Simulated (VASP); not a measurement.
# CaSe (C2/m) in VASP: single point with PBEsol

Aim: the single point of CaSe with PBEsol.

All numbers are computed with VASP 6.6.1; they aren't measurements. Logs are shortened: lines on timing, memory, paths and dates and some standing lists are left out, and cuts for length are marked.

**1. The cell of the first run**

It takes space group C2/m (No. 12, monoclinic). The conventional cell has a = 7.040 Å, b = 4.291 Å, c = 3.790 Å, α = 90.00°, β = 121.60°, γ = 90.00°. Within 3.8 Å of Ca (site symmetry 2/m) lie 6 Se at 2.86 to 3.00 Å and 2 Ca at 3.79 Å. Se (site symmetry 2/m) has 6 Ca at 2.86 to 3.00 Å and 2 Se at 3.79 Å within 3.8 Å.

**2. Single point, PBEsol (strained)**

Input file INCAR:

```
SYSTEM = CaSe
PREC     = Accurate       ! precision mode
ENCUT    = 520            ! plane-wave cutoff, eV
EDIFF    = 1E-6           ! SCF threshold, eV
ISMEAR   = 0              ! smearing method
SIGMA    = 0.02           ! smearing width, eV
LREAL    = .False.        ! projectors in reciprocal space
LASPH    = .True.         ! aspherical terms in the spheres
NELM     = 80             ! most SCF steps
ALGO     = Normal         ! electronic algorithm
ISIF     = 2              ! what is computed and relaxed
LWAVE    = .False.        ! write WAVECAR
LCHARG   = .True.         ! write CHGCAR
GGA      = PS             ! functional
LELF     = .True.         ! ELF
LVHAR    = .True.       
NBANDS   = 15             ! bands
```

Input file KPOINTS:

```
Automatic mesh
0
Gamma
  8 8 8
  0 0 0
```

Input file POSCAR:

```
CaSe
1.0
    0.0000000000      3.0342157600      3.0342157600
    2.9814807200      0.1941205200      2.8400952400
    3.0150017600      2.8736162800      0.1605994800
Ca Se
1 1
Direct
    0.0000000000      0.0000000000      0.0000000000
    0.5000000000      0.5000000000      0.5000000000
```

Potentials or basis: VASP PAW PBE potentials, release 64 (Ca_sv, Se).

The run is started by

```
cat potpaw_PBE.64/Ca_sv/POTCAR potpaw_PBE.64/Se/POTCAR > POTCAR
mpirun -np 1 vasp_std > vasp.out
```

OUTCAR:

```text
SYSTEM = CaSe
   PREC = Accurate
   ENCUT = 520
   EDIFF = 1E-6
   ISMEAR = 0
   LREAL = .False.
   LASPH = .True.
   NELM = 80
   ISIF = 2
   GGA = PS

 ion  position               nearest neighbor table
   1  0.000  0.000  0.000-   2 2.86   2 2.86   2 2.86   2 2.86
   2  0.500  0.500  0.500-   1 2.86   1 2.86   1 2.86   1 2.86

  LATTYP: Found a base centered monoclinic cell.
 ALAT       =     7.0398347688
 B/A-ratio  =     0.6095354820
 C/A-ratio  =     0.5382977911
 COS(beta)  =    -0.5240293928

  Lattice vectors:

 A1 = (  -2.9814807200,   2.8400952400,   0.1941205200)
 A2 = (  -2.9814807200,  -0.1941205200,  -2.8400952400)
 A3 = (  -0.0335210400,  -2.6794957600,   2.6794957600)

Analysis of symmetry for initial positions (statically):
=====================================================================
 Subroutine PRICEL returns:
 Original cell was already a primitive cell.

 Routine SETGRP: Setting up the symmetry group for a
 base centered monoclinic supercell.

 Subroutine GETGRP returns: Found  4 space group operations
 (whereof  4 operations were pure point group operations)
 out of a pool of  4 trial point group operations.

The static configuration has the point symmetry C_2h.

Analysis of symmetry for dynamics (positions and initial velocities):
=====================================================================
 Subroutine PRICEL returns:
 Original cell was already a primitive cell.

 Routine SETGRP: Setting up the symmetry group for a
 base centered monoclinic supercell.

 Subroutine GETGRP returns: Found  4 space group operations
 (whereof  4 operations were pure point group operations)
 out of a pool of  4 trial point group operations.

The dynamic configuration has the point symmetry C_2h.

 Subroutine INISYM returns: Found  4 space group operations
 (whereof  4 operations are pure point group operations),
 and found     1 'primitive' translations

----------------------------------------------------------------------------------------

                                     Primitive cell

  volume of cell :      48.7490

  direct lattice vectors                    reciprocal lattice vectors
     0.000000000  3.034215760  3.034215760    -0.166776096  0.165830428  0.163744025
     2.981480720  0.194120520  2.840095240     0.168862499 -0.187658525  0.187658525
     3.015001760  2.873616280  0.160599480     0.164689693  0.185572122 -0.185572122

  length of vectors
     4.291029079  4.122262853  4.168176859     0.286576522  0.314556812  0.309833375

  position of ions in fractional coordinates (direct lattice)
     0.000000000  0.000000000  0.000000000
     0.500000000  0.500000000  0.500000000

  ion indices of the primitive-cell ions
   primitive index   ion index
                 1           1
                 2           2

----------------------------------------------------------------------------------------

 KPOINTS: Automatic mesh

Automatic generation of k-mesh.
 Grid dimensions read from file:
 generate k-points for:    8    8    8

 Generating k-lattice:

  Cartesian coordinates                     Fractional coordinates (reciprocal lattice)
    -0.020847012  0.020728804  0.020468003     0.125000000  0.000000000 -0.000000000
     0.021107812 -0.023457316  0.023457316     0.000000000  0.125000000  0.000000000
     0.020586212  0.023196515 -0.023196515     0.000000000  0.000000000  0.125000000

  Length of vectors
     0.035822065  0.039319602  0.038729172

  Shift w.r.t. Gamma in fractional coordinates (k-lattice)
     0.000000000  0.000000000  0.000000000

 Subroutine IBZKPT returns following result:
 ===========================================

 Found    150 irreducible k-points:

 Following reciprocal coordinates:
            Coordinates               Weight
  0.000000  0.000000  0.000000      1.000000
  0.125000 -0.000000  0.000000      4.000000
  0.250000 -0.000000  0.000000      4.000000
  0.375000 -0.000000 -0.000000      4.000000
  0.500000 -0.000000  0.000000      2.000000
  0.000000  0.125000  0.000000      2.000000
[... 16 lines left out ...]
  0.125000  0.375000  0.000000      4.000000
  0.250000  0.375000  0.000000      4.000000
 [... further k-points ...]
   k-points           NKPTS =    150   k-points in BZ     NKDIM =    150   number of bands    NBANDS=     15
   number of dos      NEDOS =    301   number of ions     NIONS =      2
   total plane-waves  NPLWV =  32768
   dimension x,y,z NGX =    32 NGY =   32 NGZ =   32
   dimension x,y,z NGXF=    64 NGYF=   64 NGZF=   64
   ions per type =               1   1
   NGX,Y,Z   is equivalent  to a cutoff of  12.40, 12.91, 12.76 a.u.
   NGXF,Y,Z  is equivalent  to a cutoff of  24.80, 25.81, 25.53 a.u.
 SYSTEM =  CaSe
   PREC   = accura    normal or accurate (medium, high low for compatibility)
   ISTART =      0    job   : 0-new  1-cont  2-samecut
   ICHARG =      2    charge: 1-file 2-atom 10-const
   ISPIN  =      1    spin polarized calculation?
   LNONCOLLINEAR =      F non collinear calculations
   LSORBIT =      F    spin-orbit coupling
   LASPH  =      T    aspherical Exc in radial PAW
   ENCUT  =  520.0 eV  38.22 Ry    6.18 a.u.   7.98  7.66  7.75*2*pi/ulx,y,z
   NELM   =     80;   NELMIN=  2; NELMDL= -5     # of ELM steps
   EDIFF  = 0.1E-05   stopping-criterion for ELM
   LREAL  =      F    real-space projection
   EDIFFG = 0.1E-04   stopping-criterion for IOM
   NSW    =      0    number of steps for IOM
   IBRION =     -1    ionic relax: 0-MD 1-quasi-New 2-CG
   NFREE  =      0    steps in history (QN), initial steepest desc. (CG)
   ISIF   =      2    stress and relaxation
   ISYM   =      2    0-nonsym 1-usesym 2-fastsym
   POTIM  = 0.5000    time-step for ionic-motion
   TEBEG  =    0.0;   TEEND  =   0.0 temperature during run
   PSTRESS=    0.0 pullay stress
   NELECT =      16.0000    total number of electrons
   NUPDOWN=      -1.0000    fix difference up-down
   EMIN   =  10.00;   EMAX   =-10.00  energy-range for DOS
   EFERMI =   0.00;   METHOD = LEGACY
   ISMEAR =     0;   SIGMA  =   0.02  broadening in eV -4-tet -1-fermi 0-gaus
   EFERMI_NEDOS =   21; number of points for ismear=-14 and -15
   IALGO  =     38    algorithm
   IMIX   =      4    mixing-type and parameters
     AMIX     =   0.40;   BMIX     =  1.00
     AMIX_MAG =   1.60;   BMIX_MAG =  1.00
  volume/ion in A,a.u.               =      24.37       164.49
  Fermi-wavevector in a.u.,A,eV,Ry     =   1.129257  2.133987 17.350450  1.275222
  Thomas-Fermi vector in A             =   2.265950
   LORBIT       =      0    0 simple, 1 ext, 2 COOP (PROOUT), +10 PAW based schemes
   GGA     = PS    functional components
   LHFCALC =     F    Hartree Fock is set to
   AEXX    =    0.0000 exact exchange contribution
   IVDW    =     0    specifies the selected vdW correction
   LEPSILON=     F    determine dielectric tensor
   LRPA    =     F    only Hartree local field effects (RPA)
 non-spin polarized calculation
 Gauss-broadening in eV      SIGMA  =   0.02
  energy-cutoff  :      520.00
  volume of cell :       48.75
 maximum number of plane-waves:      1327
   NGX = 15   NGY = 15   NGZ = 15

 number of electron      16.0000001 magnetization

 Free energy of the ion-electron system (eV)
  ---------------------------------------------------
  ext. energy  EPLUGINS =         0.00000000
  ---------------------------------------------------
  free energy    TOTEN  =        -9.96113885 eV

  energy without entropy =       -9.96113885  energy(sigma->0) =       -9.96113885

 E-fermi :   3.4040     XC(G=0):  -9.5831

 val. band max:        3.2744320932   @ k =   0.0000   0.0000   0.0000
 cond. band min:       4.5198233066   @ k =   0.0000   0.5000   0.5000
 fundamental gap:      1.2453912134
 Fermi energy:         3.4039816988

 k-point     1 :       0.0000    0.0000    0.0000
  band No.  band energies     occupation
      1     -36.6231      2.00000
      2     -17.7128      2.00000
      3     -17.7065      2.00000
      4     -17.7023      2.00000
      5      -9.2590      2.00000
      6       2.4585      2.00000
      7       2.7142      2.00000
      8       3.2744      2.00000
      9       5.6742      0.00000
     10       6.0063      0.00000
     11       6.4145      0.00000
     12       7.0407      0.00000
     13       7.2327      0.00000
     14       7.3262      0.00000
     15      12.4620      0.00000

 k-point     2 :       0.1250   -0.0000    0.0000
  band No.  band energies     occupation
      1     -36.6220      2.00000
      2     -17.7289      2.00000
      3     -17.7092      2.00000
      4     -17.7073      2.00000
      5      -9.1574      2.00000
      6       1.7260      2.00000
      7       2.3830      2.00000
      8       3.0231      2.00000
      9       6.0858      0.00000
     10       6.3040      0.00000
     11       6.9631      0.00000
     12       7.2247      0.00000
     13       7.6745      0.00000
     14       7.7003      0.00000
     15      12.5923      0.00000

 k-point     3 :       0.2500   -0.0000    0.0000
  band No.  band energies     occupation
      1     -36.6193      2.00000
      2     -17.7796      2.00000
      3     -17.7128      2.00000
      4     -17.7094      2.00000
      5      -8.8992      2.00000
      6       0.4542      2.00000
      7       1.9020      2.00000
      8       2.5502      2.00000
      9       6.4648      0.00000
     10       6.8093      0.00000
     11       7.6475      0.00000
     12       8.2956      0.00000
     13       8.7191      0.00000
     14       8.7712      0.00000
     15      12.1411      0.00000
[... 343 lines left out ...]
 k-point    23 :       0.1250    0.3750    0.0000
  band No.  band energies     occupation
      1     -36.6110      2.00000
      2     -17.8591      2.00000
      3     -17.7332      2.00000
      4     -17.7049      2.00000
      5      -8.5364      2.00000
      6      -0.0512      2.00000
      7       1.2720      2.00000
      8       1.6659      2.00000
      9       6.1749      0.00000
     10       7.6271      0.00000
     11       8.0443      0.00000
     12       8.5376      0.00000
     13       9.2658      0.00000
     14      10.5002      0.00000
     15      11.7526      0.00000

 k-point    24 :       0.2500    0.3750    0.0000
  band No.  band energies     occupation
      1     -36.6105      2.00000
      2     -17.8448      2.00000
      3     -17.7387      2.00000
      4     -17.7196      2.00000
      5      -8.5843      2.00000
      6       0.0654      2.00000
      7       1.5770      2.00000
      8       1.8124      2.00000
      9       5.2909      0.00000
     10       7.6755      0.00000
     11       7.9718      0.00000
     12       8.5812      0.00000
     13       8.7796      0.00000
     14      10.6063      0.00000
     15      11.7147      0.00000

 [... further k-points ...]
[... 5 lines left out ...]
  --------------------------------------------------------------------------------------
  -------------------------------------------------------------------------------------
  Total       -0.4649321      1.3325109      1.3325109     -0.0611448     -1.1352209      0.0611448
  in kB      -15.2803895     43.7941029     43.7941029     -2.0095747    -37.3099992      2.0095743
  external PRESSURE =      24.1026054 kB  Pullay stress =       0.0000000 kB

 VOLUME and BASIS-vectors are now :
 -----------------------------------------------------------------------------
  energy-cutoff  :      520.00
  volume of cell :       48.75
      direct lattice vectors                 reciprocal lattice vectors
     0.000000000  3.034215760  3.034215760    -0.166776096  0.165830428  0.163744025
     2.981480720  0.194120520  2.840095240     0.168862499 -0.187658525  0.187658525
     3.015001760  2.873616280  0.160599480     0.164689693  0.185572122 -0.185572122

 POSITION                                       TOTAL-FORCE (eV/Angst)
 -----------------------------------------------------------------------------------
      0.00000      0.00000      0.00000         0.000000      0.000000     -0.000000
      2.99824      3.05098      3.01746         0.000000     -0.000000      0.000000
 -----------------------------------------------------------------------------------
    total drift:                                0.000000     -0.000000     -0.000000

  FREE ENERGIE OF THE ION-ELECTRON SYSTEM (eV)
  ---------------------------------------------------
  free  energy   TOTEN  =        -9.9611388546 eV

  energy  without entropy=       -9.9611388546  energy(sigma->0) =       -9.96113885
```

Wall time 2.1 min (1 thread of AMD EPYC 7R13, shared host); peak memory 0.23 GiB.

What came out:

| Quantity | Value |
| --- | --- |
| Free energy | -9.9611 eV |
| Pressure | 2.4 GPa |
| Band gap on the k mesh | 1.25 eV (least direct gap 2.00 eV) |

Levels at points of the mesh, in eV from the valence-band top:
```tsv
k point	band 5	band 6	band 7	band 8	band 9	band 10	band 11	band 12
(0.00, 0.00, 0.00)	-12.53	-0.82	-0.56	0.00	2.40	2.73	3.14	3.77
(0.50, 0.00, 0.00)	-11.77	-4.14	-1.87	-1.23	4.12	4.42	5.19	5.35
(0.00, 0.50, 0.00)	-11.58	-3.99	-2.26	-1.91	3.76	4.84	5.00	5.87
(0.50, 0.50, 0.00)	-11.81	-3.15	-1.62	-1.45	1.27	4.40	4.56	5.55
(0.00, 0.00, 0.50)	-11.60	-4.02	-2.22	-1.77	3.84	4.74	4.89	5.91
(0.00, 0.50, 0.50)	-11.93	-3.32	-1.85	-0.75	1.25	4.63	4.84	5.68
```

Caveat: the cell differs from its parent crystal (strained); the PAW data sets were made with another functional, which shifts forces and pressure a little. A k mesh can miss the band edges.
